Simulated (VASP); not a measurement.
Runs of VASP 6.6.1 on AlOs. The structure is cubic, space group Pm-3m (No. 221). Conventional cell: a = 2.998 Å, b = 2.998 Å, c = 2.998 Å, α = 90.00°, β = 90.00°, γ = 90.00°. Around Al (site symmetry m-3m) lie 8 Os at 2.60 Å. Around Os (site symmetry m-3m) lie 8 Al at 2.60 Å. The cell comes from a database or a generator and needn't be the stable form of this composition.

```csv
task,cell,gap on the mesh (eV),pressure (GPa)
electric field gradients,"volume scaled by 0.98, PAW files",none,5.5
single point,as given,none,(a)
electric field gradients,"volume scaled by 1.06, PAW files",none,-13.3
single point,volume scaled by 1.06,none,-13.3
```

Alike in all rows: level r2SCAN; potentials or basis VASP PAW PBE potentials, release 64 (Al, Os); no spin polarisation; k mesh 14 × 14 × 14; cutoff (eV) 520; smearing fermi-dirac 0.05 eV.

Problem. Fill in the values left out.

Solution. (a) 0.0.

Caveats: the PAW data sets were made with another functional, which shifts forces and pressure a little.

A k mesh can miss the band edges, and the runs leave out spin-orbit coupling on Os.

A gap of «none» marks a metal or a gap under the smearing width.

Cost: 4 timed runs behind this (inputs of 2 atoms) needed 70 to 91 s of wall time each, on one MPI rank of Intel Xeon Platinum 8375C (Ice Lake). Launch command: `mpirun -np 1 vasp_std > vasp.out`. The hosts were shared with other jobs.
